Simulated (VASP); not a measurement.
# BiTeBr (P3m1) in VASP: settings compared, part 2 of 3

VASP 6.6.1.

## Step 4: Band structure, PBE0

Input file POSCAR:

```
BiTeBr
1.0
    4.3096251506      0.0000000000      0.0000000000
   -2.1548125753      3.7322448612      0.0000000000
    0.0000000000      0.0000000000      6.8077732200
Bi Te Br
1 1 1
Direct
    0.0000000000      0.0000000000      0.0061479500
    0.3333333333      0.6666666667      0.2609319900
    0.6666666667      0.3333333333      0.7329200600
```

Input file INCAR.step1:

```
  PREC = Accurate
  ENCUT = 520
  EDIFF = 1E-5
  ISMEAR = 0
  SIGMA = 0.02
  LREAL = F
  LASPH = T
  NELM = 60
  ALGO = Normal
  ISIF = 2
  LWAVE = T
  LCHARG = F
  NBANDS = 21
  GGA = PE
  KPAR = 4
```

Input file INCAR.step2:

```
  PREC = Accurate
  ENCUT = 520
  EDIFF = 1E-7
  ISMEAR = 0
  SIGMA = 0.02
  LREAL = F
  LASPH = T
  NELM = 60
  ALGO = Normal
  ISIF = 2
  LWAVE = F
  LCHARG = F
  GGA = PE
  LHFCALC = T
  AEXX = 0.25
  PRECFOCK = Fast
  HFRCUT = -1
  NBANDS = 21
  ISTART = 1
  KPAR = 4
```

Input file KPOINTS:

```
Automatic mesh
0
Gamma
  6 6 4
```

Input file KPOINTS_OPT:

```
path GMKGALHA,LM,KH
12
line-mode
reciprocal
 0.0000000000  0.0000000000  0.0000000000  G
 0.5000000000  0.0000000000  0.0000000000  M

 0.5000000000  0.0000000000  0.0000000000  M
 0.3333333333  0.3333333333  0.0000000000  K

 0.3333333333  0.3333333333  0.0000000000  K
 0.0000000000  0.0000000000  0.0000000000  G

 0.0000000000  0.0000000000  0.0000000000  G
 0.0000000000  0.0000000000  0.5000000000  A

 0.0000000000  0.0000000000  0.5000000000  A
 0.5000000000  0.0000000000  0.5000000000  L

 0.5000000000  0.0000000000  0.5000000000  L
 0.3333333333  0.3333333333  0.5000000000  H

 0.3333333333  0.3333333333  0.5000000000  H
 0.0000000000  0.0000000000  0.5000000000  A

 0.5000000000  0.0000000000  0.5000000000  L
 0.5000000000  0.0000000000  0.0000000000  M

 0.3333333333  0.3333333333  0.0000000000  K
 0.3333333333  0.3333333333  0.5000000000  H
```

Potentials or basis: VASP PAW PBE potentials, release 64 (Bi_d, Te, Br).

Command:

```console
$ cat potpaw_PBE.64/Bi_d/POTCAR potpaw_PBE.64/Te/POTCAR potpaw_PBE.64/Br/POTCAR > POTCAR
$ cp INCAR.step1 INCAR
$ mpirun -np 4 vasp_std > vasp.out
$ cp INCAR.step2 INCAR
$ mpirun -np 4 vasp_std > vasp.out
```

OUTCAR:

```text
PREC = Accurate
   ENCUT = 520
   EDIFF = 1E-7
   ISMEAR = 0
   LREAL = F
   LASPH = T
   NELM = 60
   ISIF = 2
   GGA = PE
   LHFCALC = T
   AEXX = 0.25
   PRECFOCK = Fast
   ISTART = 1

 ion  position               nearest neighbor table
   1  0.000  0.000  0.006-   2 3.03   2 3.03   2 3.03   3 3.11   3 3.11   3 3.11
   2  0.333  0.667  0.261-   1 3.03   1 3.03   1 3.03
   3  0.667  0.333  0.733-   1 3.11   1 3.11   1 3.11

  LATTYP: Found a hexagonal cell.
 ALAT       =     4.3096251506
 C/A-ratio  =     1.5796671363

  Lattice vectors:

 A1 = (   4.3096251506,   0.0000000000,   0.0000000000)
 A2 = (  -2.1548125753,   3.7322448612,   0.0000000000)
 A3 = (   0.0000000000,   0.0000000000,   6.8077732200)

Analysis of symmetry for initial positions (statically):
=====================================================================
 Subroutine PRICEL returns:
 Original cell was already a primitive cell.

 Routine SETGRP: Setting up the symmetry group for a
 hexagonal supercell.

 Subroutine GETGRP returns: Found  6 space group operations
 (whereof  6 operations were pure point group operations)
 out of a pool of 24 trial point group operations.

The static configuration has the point symmetry C_3v.

Analysis of symmetry for dynamics (positions and initial velocities):
=====================================================================
 Subroutine PRICEL returns:
 Original cell was already a primitive cell.

 Routine SETGRP: Setting up the symmetry group for a
 hexagonal supercell.

 Subroutine GETGRP returns: Found  6 space group operations
 (whereof  6 operations were pure point group operations)
 out of a pool of 24 trial point group operations.

The dynamic configuration has the point symmetry C_3v.

 Subroutine INISYM returns: Found  6 space group operations
 (whereof  6 operations are pure point group operations),
 and found     1 'primitive' translations

----------------------------------------------------------------------------------------

                                     Primitive cell

  volume of cell :     109.5001

  direct lattice vectors                    reciprocal lattice vectors
     4.309625151  0.000000000  0.000000000     0.232038742  0.133967630  0.000000000
    -2.154812575  3.732244861  0.000000000     0.000000000  0.267935261  0.000000000
     0.000000000  0.000000000  6.807773220     0.000000000  0.000000000  0.146890910

  length of vectors
     4.309625151  4.309625151  6.807773220     0.267935261  0.267935261  0.146890910

  position of ions in fractional coordinates (direct lattice)
     0.000000000  0.000000000  0.006147950
     0.333333333  0.666666667  0.260931990
     0.666666667  0.333333333  0.732920060

  ion indices of the primitive-cell ions
   primitive index   ion index
                 1           1
                 2           2
                 3           3

[... 25 lines left out ...]

 Following reciprocal coordinates:
            Coordinates               Weight
  0.000000  0.000000  0.000000      1.000000
  0.166667 -0.000000  0.000000      6.000000
  0.333333 -0.000000  0.000000      6.000000
  0.500000  0.000000  0.000000      3.000000
  0.166667  0.166667  0.000000      6.000000
  0.333333  0.166667  0.000000     12.000000
[... 16 lines left out ...]
  0.333333  0.166667  0.500000     12.000000
  0.333333  0.333333  0.500000      2.000000
   k-points           NKPTS =     24   k-points in BZ     NKDIM =    144   number of bands    NBANDS=     21
   number of dos      NEDOS =    301   number of ions     NIONS =      3
   total plane-waves  NPLWV =  55296
   dimension x,y,z NGX =    32 NGY =   32 NGZ =   54
   dimension x,y,z NGXF=    64 NGYF=   64 NGZF=  108
   ions per type =               1   1   1
   NGX,Y,Z   is equivalent  to a cutoff of  12.34, 12.34, 13.19 a.u.
   NGXF,Y,Z  is equivalent  to a cutoff of  24.69, 24.69, 26.37 a.u.
 SYSTEM =  unknown system
   PREC   = accura    normal or accurate (medium, high low for compatibility)
   ISTART =      1    job   : 0-new  1-cont  2-samecut
   ICHARG =      0    charge: 1-file 2-atom 10-const
   ISPIN  =      1    spin polarized calculation?
   LNONCOLLINEAR =      F non collinear calculations
   LSORBIT =      F    spin-orbit coupling
   LASPH  =      T    aspherical Exc in radial PAW
   ENCUT  =  520.0 eV  38.22 Ry    6.18 a.u.   8.01  8.01 12.66*2*pi/ulx,y,z
   NELM   =     60;   NELMIN=  2; NELMDL=  0     # of ELM steps
   EDIFF  = 0.1E-06   stopping-criterion for ELM
   LREAL  =      F    real-space projection
   EDIFFG = 0.1E-05   stopping-criterion for IOM
   NSW    =      0    number of steps for IOM
   IBRION =     -1    ionic relax: 0-MD 1-quasi-New 2-CG
   NFREE  =      0    steps in history (QN), initial steepest desc. (CG)
   ISIF   =      2    stress and relaxation
   ISYM   =      3    0-nonsym 1-usesym 2-fastsym
   POTIM  = 0.5000    time-step for ionic-motion
   TEBEG  =    0.0;   TEEND  =   0.0 temperature during run
   PSTRESS=    0.0 pullay stress
   NELECT =      28.0000    total number of electrons
   NUPDOWN=      -1.0000    fix difference up-down
   EMIN   =  10.00;   EMAX   =-10.00  energy-range for DOS
   EFERMI =   0.00;   METHOD = LEGACY
   ISMEAR =     0;   SIGMA  =   0.02  broadening in eV -4-tet -1-fermi 0-gaus
   EFERMI_NEDOS =   21; number of points for ismear=-14 and -15
   IALGO  =     38    algorithm
   IMIX   =      1    mixing-type and parameters
     AMIX     =   0.40;   BMIX     =  1.00
     AMIX_MAG =   1.60;   BMIX_MAG =  1.00
  volume/ion in A,a.u.               =      36.50       246.31
  Fermi-wavevector in a.u.,A,eV,Ry     =   1.039097  1.963608 14.690507  1.079722
  Thomas-Fermi vector in A             =   2.173611
   LORBIT       =      0    0 simple, 1 ext, 2 COOP (PROOUT), +10 PAW based schemes
   GGA     = PE    functional components
   LHFCALC =     T    Hartree Fock is set to
   PRECFOCK=fast      Normal, Fast or Accurate (Low or Medium for compatibility)
   ENCUT4O =  -1.0   cutoff for four orbital integrals eV
   NKREDX  =     1    reduce k-point grid by
   NKREDY  =     1    reduce k-point grid by
   NKREDZ  =     1    reduce k-point grid by
   AEXX    =    0.2500 exact exchange contribution
   HFSCREEN=    0.0000 screening length (either q_TF or 0.3 A-1)
   HFSCREENC=   0.0000 screening length for correlation (either q_TF or 0.3 A-1)
   ENCUTFOCK=  -1.0 apply spherical cutoff to Coloumb kernel
   IVDW    =     0    specifies the selected vdW correction
   LEPSILON=     F    determine dielectric tensor
   LRPA    =     F    only Hartree local field effects (RPA)
 non-spin polarized calculation
 Gauss-broadening in eV      SIGMA  =   0.02
  energy-cutoff  :      520.00
  volume of cell :      109.50
 maximum number of plane-waves:      2967
  NGX = 18; NGY = 18; NGZ = 28

 number of electron      27.9999993 magnetization

 Free energy of the ion-electron system (eV)
  ---------------------------------------------------
  ext. energy  EPLUGINS =         0.00000000
  ---------------------------------------------------
  free energy    TOTEN  =       -13.78460611 eV

  energy without entropy =      -13.78460611  energy(sigma->0) =      -13.78460611

 E-fermi :   2.4572     XC(G=0):  -6.7022

 val. band max:        2.3150709604   @ k =   0.0000   0.0000   0.5000
 cond. band min:       4.7167825384   @ k =   0.0000   0.0000   0.5000
 fundamental gap:      2.4017115779
 Fermi energy:         2.4571614686

 k-point     1 :       0.0000    0.0000    0.0000
  band No.  band energies     occupation
      1     -22.3539      2.00000
      2     -22.3539      2.00000
      3     -22.3385      2.00000
      4     -22.3346      2.00000
      5     -22.3346      2.00000
      6     -13.5461      2.00000
[... 565 lines left out ...]
     20      11.5353      0.00000
     21      12.0495      0.00000

------------------------ aborting loop because EDIFF is reached ----------------------------------------

  FORCE on cell =-STRESS in cart. coord.  units (eV):
  Direction    XX          YY          ZZ          XY          YZ          ZX
  --------------------------------------------------------------------------------------
  -------------------------------------------------------------------------------------
  Total       -0.2917345     -0.2917345     -0.2870841      0.0000000      0.0000000      0.0000000
  in kB       -4.2685821     -4.2685821     -4.2005391      0.0000000      0.0000000      0.0000000
  external PRESSURE =      -4.2459011 kB  Pullay stress =       0.0000000 kB

 VOLUME and BASIS-vectors are now :
 -----------------------------------------------------------------------------
  energy-cutoff  :      520.00
  volume of cell :      109.50
      direct lattice vectors                 reciprocal lattice vectors
     4.309625151  0.000000000  0.000000000     0.232038742  0.133967630  0.000000000
    -2.154812575  3.732244861  0.000000000     0.000000000  0.267935261  0.000000000
     0.000000000  0.000000000  6.807773220     0.000000000  0.000000000  0.146890910

 POSITION                                       TOTAL-FORCE (eV/Angst)
 -----------------------------------------------------------------------------------
      0.00000      0.00000      0.04185         0.000000     -0.000000      0.125656
     -0.00000      2.48816      1.77637         0.000000     -0.000000     -0.215049
      2.15481      1.24408      4.98955        -0.000000      0.000000      0.089393
 -----------------------------------------------------------------------------------
    total drift:                                0.000000     -0.000001      0.000905

  FREE ENERGIE OF THE ION-ELECTRON SYSTEM (eV)
  ---------------------------------------------------
  free  energy   TOTEN  =       -13.7846061113 eV

  energy  without entropy=      -13.7846061113  energy(sigma->0) =      -13.78460611
```

Wall time 1.8 h (4 MPI ranks of Intel Xeon Platinum 8488C (Sapphire Rapids), shared host); peak memory 0.44 GiB.

What came out:

* Free energy: -13.7846 eV
* Pressure: -0.4 GPa
* Largest force: 0.215 eV/Å
* Band gap on the k mesh: 2.40 eV, direct
* Band gap along the path: 2.35 eV, indirect (least direct gap 2.40 eV)

Forces on the atoms (eV/Å):
```
Bi   0.000  0.000  0.126
Te   0.000  0.000 -0.215
Br   0.000  0.000  0.089
```

Levels at the corners of the path, in eV from the valence-band top:
| point | band 10 | band 11 | band 12 | band 13 | band 14 | band 15 | band 16 | band 17 | band 18 | band 19 |
| --- | --- | --- | --- | --- | --- | --- | --- | --- | --- | --- |
| Γ | -2.22 | -2.22 | -0.82 | -0.71 | -0.71 | 2.75 | 3.62 | 3.62 | 7.67 | 8.73 |
| M | -3.56 | -3.20 | -2.28 | -1.19 | -0.77 | 3.17 | 4.34 | 5.38 | 6.17 | 9.84 |
| M | -3.56 | -3.20 | -2.28 | -1.19 | -0.77 | 3.17 | 4.34 | 5.38 | 6.17 | 9.84 |
| K | -3.66 | -3.64 | -2.42 | -1.98 | -1.23 | 4.62 | 5.36 | 5.40 | 7.92 | 8.60 |
| K | -3.66 | -3.64 | -2.42 | -1.98 | -1.23 | 4.62 | 5.36 | 5.40 | 7.92 | 8.60 |
| Γ | -2.22 | -2.22 | -0.82 | -0.71 | -0.71 | 2.75 | 3.62 | 3.62 | 7.67 | 8.73 |
| Γ | -2.22 | -2.22 | -0.82 | -0.71 | -0.71 | 2.75 | 3.62 | 3.62 | 7.67 | 8.73 |
| A | -2.24 | -2.24 | -0.62 | -0.62 | -0.05 | 2.35 | 3.42 | 3.42 | 7.67 | 8.81 |
| A | -2.24 | -2.24 | -0.62 | -0.62 | -0.05 | 2.35 | 3.42 | 3.42 | 7.67 | 8.81 |
| L | -3.05 | -3.01 | -1.71 | -1.52 | -1.36 | 3.81 | 4.19 | 4.81 | 6.91 | 9.01 |
| L | -3.05 | -3.01 | -1.71 | -1.52 | -1.36 | 3.81 | 4.19 | 4.81 | 6.91 | 9.01 |
| H | -4.11 | -3.96 | -1.53 | -1.07 | -0.62 | 3.50 | 4.46 | 4.88 | 8.61 | 8.92 |
| H | -4.11 | -3.96 | -1.53 | -1.07 | -0.62 | 3.50 | 4.46 | 4.88 | 8.61 | 8.92 |
| A | -2.24 | -2.24 | -0.62 | -0.62 | -0.05 | 2.35 | 3.42 | 3.42 | 7.67 | 8.81 |
| L | -3.05 | -3.01 | -1.71 | -1.52 | -1.36 | 3.81 | 4.19 | 4.81 | 6.91 | 9.01 |
| M | -3.56 | -3.20 | -2.28 | -1.19 | -0.77 | 3.17 | 4.34 | 5.38 | 6.17 | 9.84 |
| K | -3.66 | -3.64 | -2.42 | -1.98 | -1.23 | 4.62 | 5.36 | 5.40 | 7.92 | 8.60 |
| H | -4.11 | -3.96 | -1.53 | -1.07 | -0.62 | 3.50 | 4.46 | 4.88 | 8.61 | 8.92 |

Caveat: the PAW data sets were made with another functional, which shifts forces and pressure a little; spin-orbit coupling is left out, which as a rule narrows the gap of such compounds by several tenths of an eV; this functional lacks dispersion, which binds the layers, so the pressure and a relaxed spacing across them are unreliable.

[end of part 2 of 3]
